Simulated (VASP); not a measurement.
# Os4C in VASP: relaxation of the atoms with PBEsol

Aim: the relaxation of the atoms of Os4C with PBEsol.

Program: VASP 6.6.1. These are calculated values, not measurements. Logs are shortened: lines on timing, memory, paths and dates and some standing lists are left out, and cuts for length are marked.

**1. The cell of the first run**

The cell holds a slab with vacuum, 5 atoms: a = 2.701 Å, b = 2.701 Å, c = 24.730 Å, α = 90.00°, β = 90.00°, γ = 90.00°.

**2. Relaxation of the atoms, PBEsol**

File INCAR:

```
SYSTEM = Os4C
PREC = Accurate
ENCUT = 520
EDIFF = 1E-6
ISMEAR = 0
SIGMA = 0.1
LREAL = .FALSE.
LASPH = .TRUE.
NELM = 60
ALGO = Normal
ISIF = 2
LWAVE = .FALSE.
LCHARG = .FALSE.
LDIPOL = .TRUE.
IDIPOL = 3
DIPOL = 0.5 0.5 0.491
GGA = PS
IBRION = 2
NSW = 90
EDIFFG = -0.03
```

File KPOINTS:

```
regular mesh
0
G
  11 11 1
  0 0 0
```

File POSCAR:

```
Os4C
1.0
    2.7013757168      0.0000000000      0.0000000000
    0.0000000000      2.7013757168      0.0000000000
    0.0000000000      0.0000000000     24.7304832636
Os C
4 1
Selective dynamics
Direct
    0.5000000000      0.5000000000      0.3437053740  F F F
    0.0000000000      0.0000000000      0.4209445071  F F F
    0.5000000000      0.5000000000      0.5005103021  T T T
    0.0000000000      0.0000000000      0.5722021065  T T T
    0.5000000000      0.5000000000      0.6166816255  T T T
```

Potentials or basis: VASP PAW PBE potentials, release 64 (Os, C).

Run with:

```
$ cat potpaw_PBE.64/Os/POTCAR potpaw_PBE.64/C/POTCAR > POTCAR
$ mpirun -np 1 vasp_std > vasp.out
```

OUTCAR:

```text
SYSTEM = Os4C
   PREC = Accurate
   ENCUT = 520
   EDIFF = 1E-6
   ISMEAR = 0
   LREAL = .FALSE.
   LASPH = .TRUE.
   NELM = 60
   ISIF = 2
   GGA = PS
   IBRION = 2
   NSW = 90
   EDIFFG = -0.03

 ion  position               nearest neighbor table
   1  0.500  0.500  0.344-   2 2.70   2 2.70   2 2.70   2 2.70
   2  0.000  0.000  0.421-   1 2.70   1 2.70   1 2.70   1 2.70   3 2.74   3 2.74   3 2.74   3 2.74

   3  0.500  0.500  0.501-   4 2.61   4 2.61   4 2.61   4 2.61   2 2.74   2 2.74   2 2.74   2 2.74

   4  0.000  0.000  0.572-   5 2.20   5 2.20   5 2.20   5 2.20   3 2.61   3 2.61   3 2.61   3 2.61

   5  0.500  0.500  0.617-   4 2.20   4 2.20   4 2.20   4 2.20

  LATTYP: Found a simple tetragonal cell.
 ALAT       =     2.7013757168
 C/A-ratio  =     9.1547736621

  Lattice vectors:

 A1 = (   2.7013757168,   0.0000000000,   0.0000000000)
 A2 = (   0.0000000000,   2.7013757168,   0.0000000000)
 A3 = (   0.0000000000,   0.0000000000,  24.7304832636)

Analysis of symmetry for initial positions (statically):
=====================================================================
 Subroutine PRICEL returns:
 Original cell was already a primitive cell.

 Routine SETGRP: Setting up the symmetry group for a
 simple tetragonal supercell.

 Subroutine GETGRP returns: Found  8 space group operations
 (whereof  8 operations were pure point group operations)
 out of a pool of 16 trial point group operations.

The static configuration has the point symmetry C_4v.

Analysis of symmetry for dynamics (positions and initial velocities):
=====================================================================
 Subroutine PRICEL returns:
 Original cell was already a primitive cell.

 Routine SETGRP: Setting up the symmetry group for a
 simple tetragonal supercell.

 Subroutine GETGRP returns: Found  8 space group operations
 (whereof  8 operations were pure point group operations)
 out of a pool of 16 trial point group operations.

The dynamic configuration has the point symmetry C_4v.

Analysis of constrained symmetry for selective dynamics:
=====================================================================
 Subroutine PRICEL returns:
 Original cell was already a primitive cell.

 Routine SETGRP: Setting up the symmetry group for a
 simple tetragonal supercell.

 Subroutine GETGRP returns: Found  8 space group operations
 (whereof  8 operations were pure point group operations)
 out of a pool of 16 trial point group operations.

The constrained configuration has the point symmetry C_4v.

 Subroutine INISYM returns: Found  8 space group operations
 (whereof  8 operations are pure point group operations),
 and found     1 'primitive' translations

----------------------------------------------------------------------------------------

                                     Primitive cell

  volume of cell :     180.4690

  direct lattice vectors                    reciprocal lattice vectors
     2.701375717  0.000000000  0.000000000     0.370181754  0.000000000  0.000000000
     0.000000000  2.701375717  0.000000000     0.000000000  0.370181754  0.000000000
     0.000000000  0.000000000 24.730483264     0.000000000  0.000000000  0.040435926

  length of vectors
     2.701375717  2.701375717 24.730483264     0.370181754  0.370181754  0.040435926

  position of ions in fractional coordinates (direct lattice)
     0.500000000  0.500000000  0.343705374
     0.000000000  0.000000000  0.420944507
     0.500000000  0.500000000  0.500510302
     0.000000000  0.000000000  0.572202107
     0.500000000  0.500000000  0.616681626

  ion indices of the primitive-cell ions
   primitive index   ion index
                 1           1
                 2           2
                 3           3
                 4           4
                 5           5

----------------------------------------------------------------------------------------

 KPOINTS: regular mesh

Automatic generation of k-mesh.
 Grid dimensions read from file:
 generate k-points for:   11   11    1

 Generating k-lattice:

  Cartesian coordinates                     Fractional coordinates (reciprocal lattice)
     0.033652887  0.000000000  0.000000000     0.090909091  0.000000000  0.000000000
     0.000000000  0.033652887  0.000000000     0.000000000  0.090909091  0.000000000
     0.000000000  0.000000000  0.040435926     0.000000000  0.000000000  1.000000000

  Length of vectors
     0.033652887  0.033652887  0.040435926

  Shift w.r.t. Gamma in fractional coordinates (k-lattice)
     0.000000000  0.000000000  0.000000000

 Subroutine IBZKPT returns following result:
 ===========================================

 Found     21 irreducible k-points:

 Following reciprocal coordinates:
            Coordinates               Weight
  0.000000  0.000000  0.000000      1.000000
  0.090909  0.000000  0.000000      4.000000
  0.181818  0.000000  0.000000      4.000000
  0.272727  0.000000  0.000000      4.000000
  0.363636  0.000000  0.000000      4.000000
  0.454545  0.000000  0.000000      4.000000
[... 13 lines left out ...]
  0.454545  0.363636  0.000000      8.000000
  0.454545  0.454545  0.000000      4.000000
   k-points           NKPTS =     21   k-points in BZ     NKDIM =     21   number of bands    NBANDS=     22
   number of dos      NEDOS =    301   number of ions     NIONS =      5
   total plane-waves  NPLWV =  76800
   dimension x,y,z NGX =    20 NGY =   20 NGZ =  192
   dimension x,y,z NGXF=    40 NGYF=   40 NGZF=  384
   ions per type =               4   1
   NGX,Y,Z   is equivalent  to a cutoff of  12.31, 12.31, 12.91 a.u.
   NGXF,Y,Z  is equivalent  to a cutoff of  24.62, 24.62, 25.81 a.u.
 SYSTEM =  Os4C
   PREC   = accura    normal or accurate (medium, high low for compatibility)
   ISTART =      0    job   : 0-new  1-cont  2-samecut
   ICHARG =      2    charge: 1-file 2-atom 10-const
   ISPIN  =      1    spin polarized calculation?
   LNONCOLLINEAR =      F non collinear calculations
   LSORBIT =      F    spin-orbit coupling
   LASPH  =      T    aspherical Exc in radial PAW
   ENCUT  =  520.0 eV  38.22 Ry    6.18 a.u.   5.02  5.02 45.98*2*pi/ulx,y,z
   NELM   =     60;   NELMIN=  2; NELMDL= -5     # of ELM steps
   EDIFF  = 0.1E-05   stopping-criterion for ELM
   LREAL  =      F    real-space projection
   EDIFFG = -.3E-01   stopping-criterion for IOM
   NSW    =     90    number of steps for IOM
   IBRION =      2    ionic relax: 0-MD 1-quasi-New 2-CG
   NFREE  =      1    steps in history (QN), initial steepest desc. (CG)
   ISIF   =      2    stress and relaxation
   ISYM   =      2    0-nonsym 1-usesym 2-fastsym
   POTIM  = 0.5000    time-step for ionic-motion
   TEBEG  =    0.0;   TEEND  =   0.0 temperature during run
   PSTRESS=    0.0 pullay stress
   NELECT =      36.0000    total number of electrons
   NUPDOWN=      -1.0000    fix difference up-down
   EMIN   =  10.00;   EMAX   =-10.00  energy-range for DOS
   EFERMI =   0.00;   METHOD = LEGACY
   ISMEAR =     0;   SIGMA  =   0.10  broadening in eV -4-tet -1-fermi 0-gaus
   EFERMI_NEDOS =   21; number of points for ismear=-14 and -15
   IALGO  =     38    algorithm
   IMIX   =      4    mixing-type and parameters
     AMIX     =   0.40;   BMIX     =  1.00
     AMIX_MAG =   1.60;   BMIX_MAG =  1.00
  volume/ion in A,a.u.               =      36.09       243.57
  Fermi-wavevector in a.u.,A,eV,Ry     =   0.956551  1.807619 12.449193  0.914990
  Thomas-Fermi vector in A             =   2.085489
   LORBIT       =      0    0 simple, 1 ext, 2 COOP (PROOUT), +10 PAW based schemes
   GGA     = PS    functional components
   LHFCALC =     F    Hartree Fock is set to
   AEXX    =    0.0000 exact exchange contribution
   IVDW    =     0    specifies the selected vdW correction
   LEPSILON=     F    determine dielectric tensor
   LRPA    =     F    only Hartree local field effects (RPA)
 conjugate gradient relaxation of ions
 non-spin polarized calculation
 Gauss-broadening in eV      SIGMA  =   0.10
  energy-cutoff  :      520.00
  volume of cell :      180.47
 maximum number of plane-waves:      4905
   NGX = 11   NGY = 11   NGZ = 91

--------------------------------------- Ionic step        1  -------------------------------------------

 number of electron      35.9999995 magnetization

 Free energy of the ion-electron system (eV)
  ---------------------------------------------------
  ext. energy  EPLUGINS =         0.00000000
  ---------------------------------------------------
  free energy    TOTEN  =       -52.70643961 eV

  energy without entropy =      -52.68963569  energy(sigma->0) =      -52.69803765

------------------------ aborting loop because EDIFF is reached ----------------------------------------

  FORCE on cell =-STRESS in cart. coord.  units (eV):
  Direction    XX          YY          ZZ          XY          YZ          ZX
  --------------------------------------------------------------------------------------
  -------------------------------------------------------------------------------------
  Total       -2.5279364     -2.5279364     -0.3052771      0.0000000     -0.0000000      0.0000000
  in kB      -22.4426498    -22.4426498     -2.7102058      0.0000000     -0.0000000      0.0000000
  external PRESSURE =     -15.8651685 kB  Pullay stress =       0.0000000 kB
[... 98 lines left out ...]
  FREE ENERGIE OF THE ION-ELECTRON SYSTEM (eV)
  ---------------------------------------------------
  free  energy   TOTEN  =       -53.5175316024 eV

  energy  without entropy=      -53.4894539749  energy(sigma->0) =      -53.50349279

 vacuum level on the upper side and lower side of the slab       (xc-potential included)        -0.046        -0.218

[... ionic steps 4 to 7 ...]

--------------------------------------- Ionic step        8  -------------------------------------------

 number of electron      35.9999995 magnetization

------------------------ aborting loop because EDIFF is reached ----------------------------------------

  FORCE on cell =-STRESS in cart. coord.  units (eV):
  Direction    XX          YY          ZZ          XY          YZ          ZX
  --------------------------------------------------------------------------------------
  -------------------------------------------------------------------------------------
  Total       -1.3027002     -1.3027002     -2.3979359      0.0000000     -0.0000000      0.0000000
  in kB      -11.5651817    -11.5651817    -21.2885250      0.0000000     -0.0000000      0.0000000
  external PRESSURE =     -14.8062962 kB  Pullay stress =       0.0000000 kB
[... 59 lines left out ...]
  FREE ENERGIE OF THE ION-ELECTRON SYSTEM (eV)
  ---------------------------------------------------
  free  energy   TOTEN  =       -53.5557887909 eV

  energy  without entropy=      -53.5247926411  energy(sigma->0) =      -53.54029072

 dipolmoment           0.000000      0.000000     -0.005115 electrons x Angstroem

--------------------------------------- Ionic step       10  -------------------------------------------

 number of electron      35.9999996 magnetization

 dipolmoment           0.000000      0.000000      0.005775 electrons x Angstroem

 Free energy of the ion-electron system (eV)
  ---------------------------------------------------
  ext. energy  EPLUGINS =         0.00000000
  ---------------------------------------------------
  free energy    TOTEN  =       -53.55612714 eV

  energy without entropy =      -53.52537236  energy(sigma->0) =      -53.54074975

 E-fermi :  -0.3102     XC(G=0):  -5.5514

 val. band max:       -0.3273563706   @ k =   0.3636   0.2727   0.0000
 cond. band min:      -0.3075971122   @ k =   0.4545   0.1818   0.0000
 fundamental gap:      0.0197592584
 Fermi energy:        -0.3102200349

 k-point     1 :       0.0000    0.0000    0.0000
  band No.  band energies     occupation
      1     -15.2586      2.00000
      2     -10.3112      2.00000
      3      -8.2131      2.00000
      4      -7.3911      2.00000
      5      -7.3399      2.00000
      6      -6.6942      2.00000
[... 514 lines left out ...]
     21       2.4895      0.00000
     22       2.6369      0.00000

------------------------ aborting loop because EDIFF is reached ----------------------------------------

 vacuum level on the upper side and lower side of the slab       (xc-potential included)         0.060        -0.081

  FORCE on cell =-STRESS in cart. coord.  units (eV):
  Direction    XX          YY          ZZ          XY          YZ          ZX
  --------------------------------------------------------------------------------------
  -------------------------------------------------------------------------------------
  Total       -0.7733232     -0.7733232     -1.4370938      0.0000000      0.0000000      0.0000000
  in kB       -6.8654508     -6.8654508    -12.7583085      0.0000000      0.0000000      0.0000000
  external PRESSURE =      -8.8297367 kB  Pullay stress =       0.0000000 kB

 VOLUME and BASIS-vectors are now :
 -----------------------------------------------------------------------------
  energy-cutoff  :      520.00
  volume of cell :      180.47
      direct lattice vectors                 reciprocal lattice vectors
     2.701375717  0.000000000  0.000000000     0.370181754  0.000000000  0.000000000
     0.000000000  2.701375717  0.000000000     0.000000000  0.370181754  0.000000000
     0.000000000  0.000000000 24.730483264     0.000000000  0.000000000  0.040435926
[... 11 lines left out ...]
  FREE ENERGIE OF THE ION-ELECTRON SYSTEM (eV)
  ---------------------------------------------------
  free  energy   TOTEN  =       -53.5561271428 eV

  energy  without entropy=      -53.5253723641  energy(sigma->0) =      -53.54074975

 reached required accuracy - stopping structural energy minimisation

 vacuum level on the upper side and lower side of the slab         5.160         5.016
```

Run time: 8.2 min. Hardware: 1 thread of Intel Xeon 6975P-C (Granite Rapids), shared host; peak memory 0.31 GiB.

What came out:

```yaml
Free_energy: -53.5561 eV
Energy_gained_by_relaxing: 169.9 meV/atom
Ionic_steps: 10
Band_gap_on_the_k_mesh: zero (band 18 reaches 1.14 eV, above the bottom of band 19 at -0.81 eV)
```

Step by step:
| step | energy change (eV) | largest force on free atoms (eV/Å) | pressure (GPa) |
| --- | --- | --- | --- |
| 1 | 0.0000 | 4.8314 | -1.59 |
| 2 | -0.8054 | 1.0863 | -1.61 |
| 3 | -0.8111 | 0.8516 | -1.85 |
| 4 | -0.8440 | 0.2404 | -1.55 |
| 5 | -0.8444 | 0.2905 | -1.50 |
| 6 | -0.8474 | 0.0855 | -1.55 |
| 7 | -0.8474 | 0.0947 | -1.56 |
| 8 | -0.8481 | 0.0800 | -1.48 |
| 9 | -0.8493 | 0.0472 | -1.28 |
| 10 | -0.8497 | 0.0267 | -0.88 |

Final structure:
```cif
data_structure
_symmetry_space_group_name_H-M 'P 1'
_symmetry_Int_Tables_number 1
_cell_length_a 2.7014
_cell_length_b 2.7014
_cell_length_c 24.7305
_cell_angle_alpha 90.000
_cell_angle_beta 90.000
_cell_angle_gamma 90.000
_cell_volume 180.47
loop_
_atom_site_label
_atom_site_type_symbol
_atom_site_fract_x
_atom_site_fract_y
_atom_site_fract_z
_atom_site_occupancy
Os1 Os 0.50000 0.50000 0.34371 1
Os2 Os 0.00000 0.00000 0.42094 1
Os3 Os 0.50000 0.50000 0.49617 1
Os4 Os 0.00000 0.00000 0.57989 1
C1 C 0.50000 0.50000 0.60963 1
```

Caveat: the PAW data sets were made with another functional, which shifts forces and pressure a little; spin-orbit coupling is left out, which moves the levels of the heavy elements.
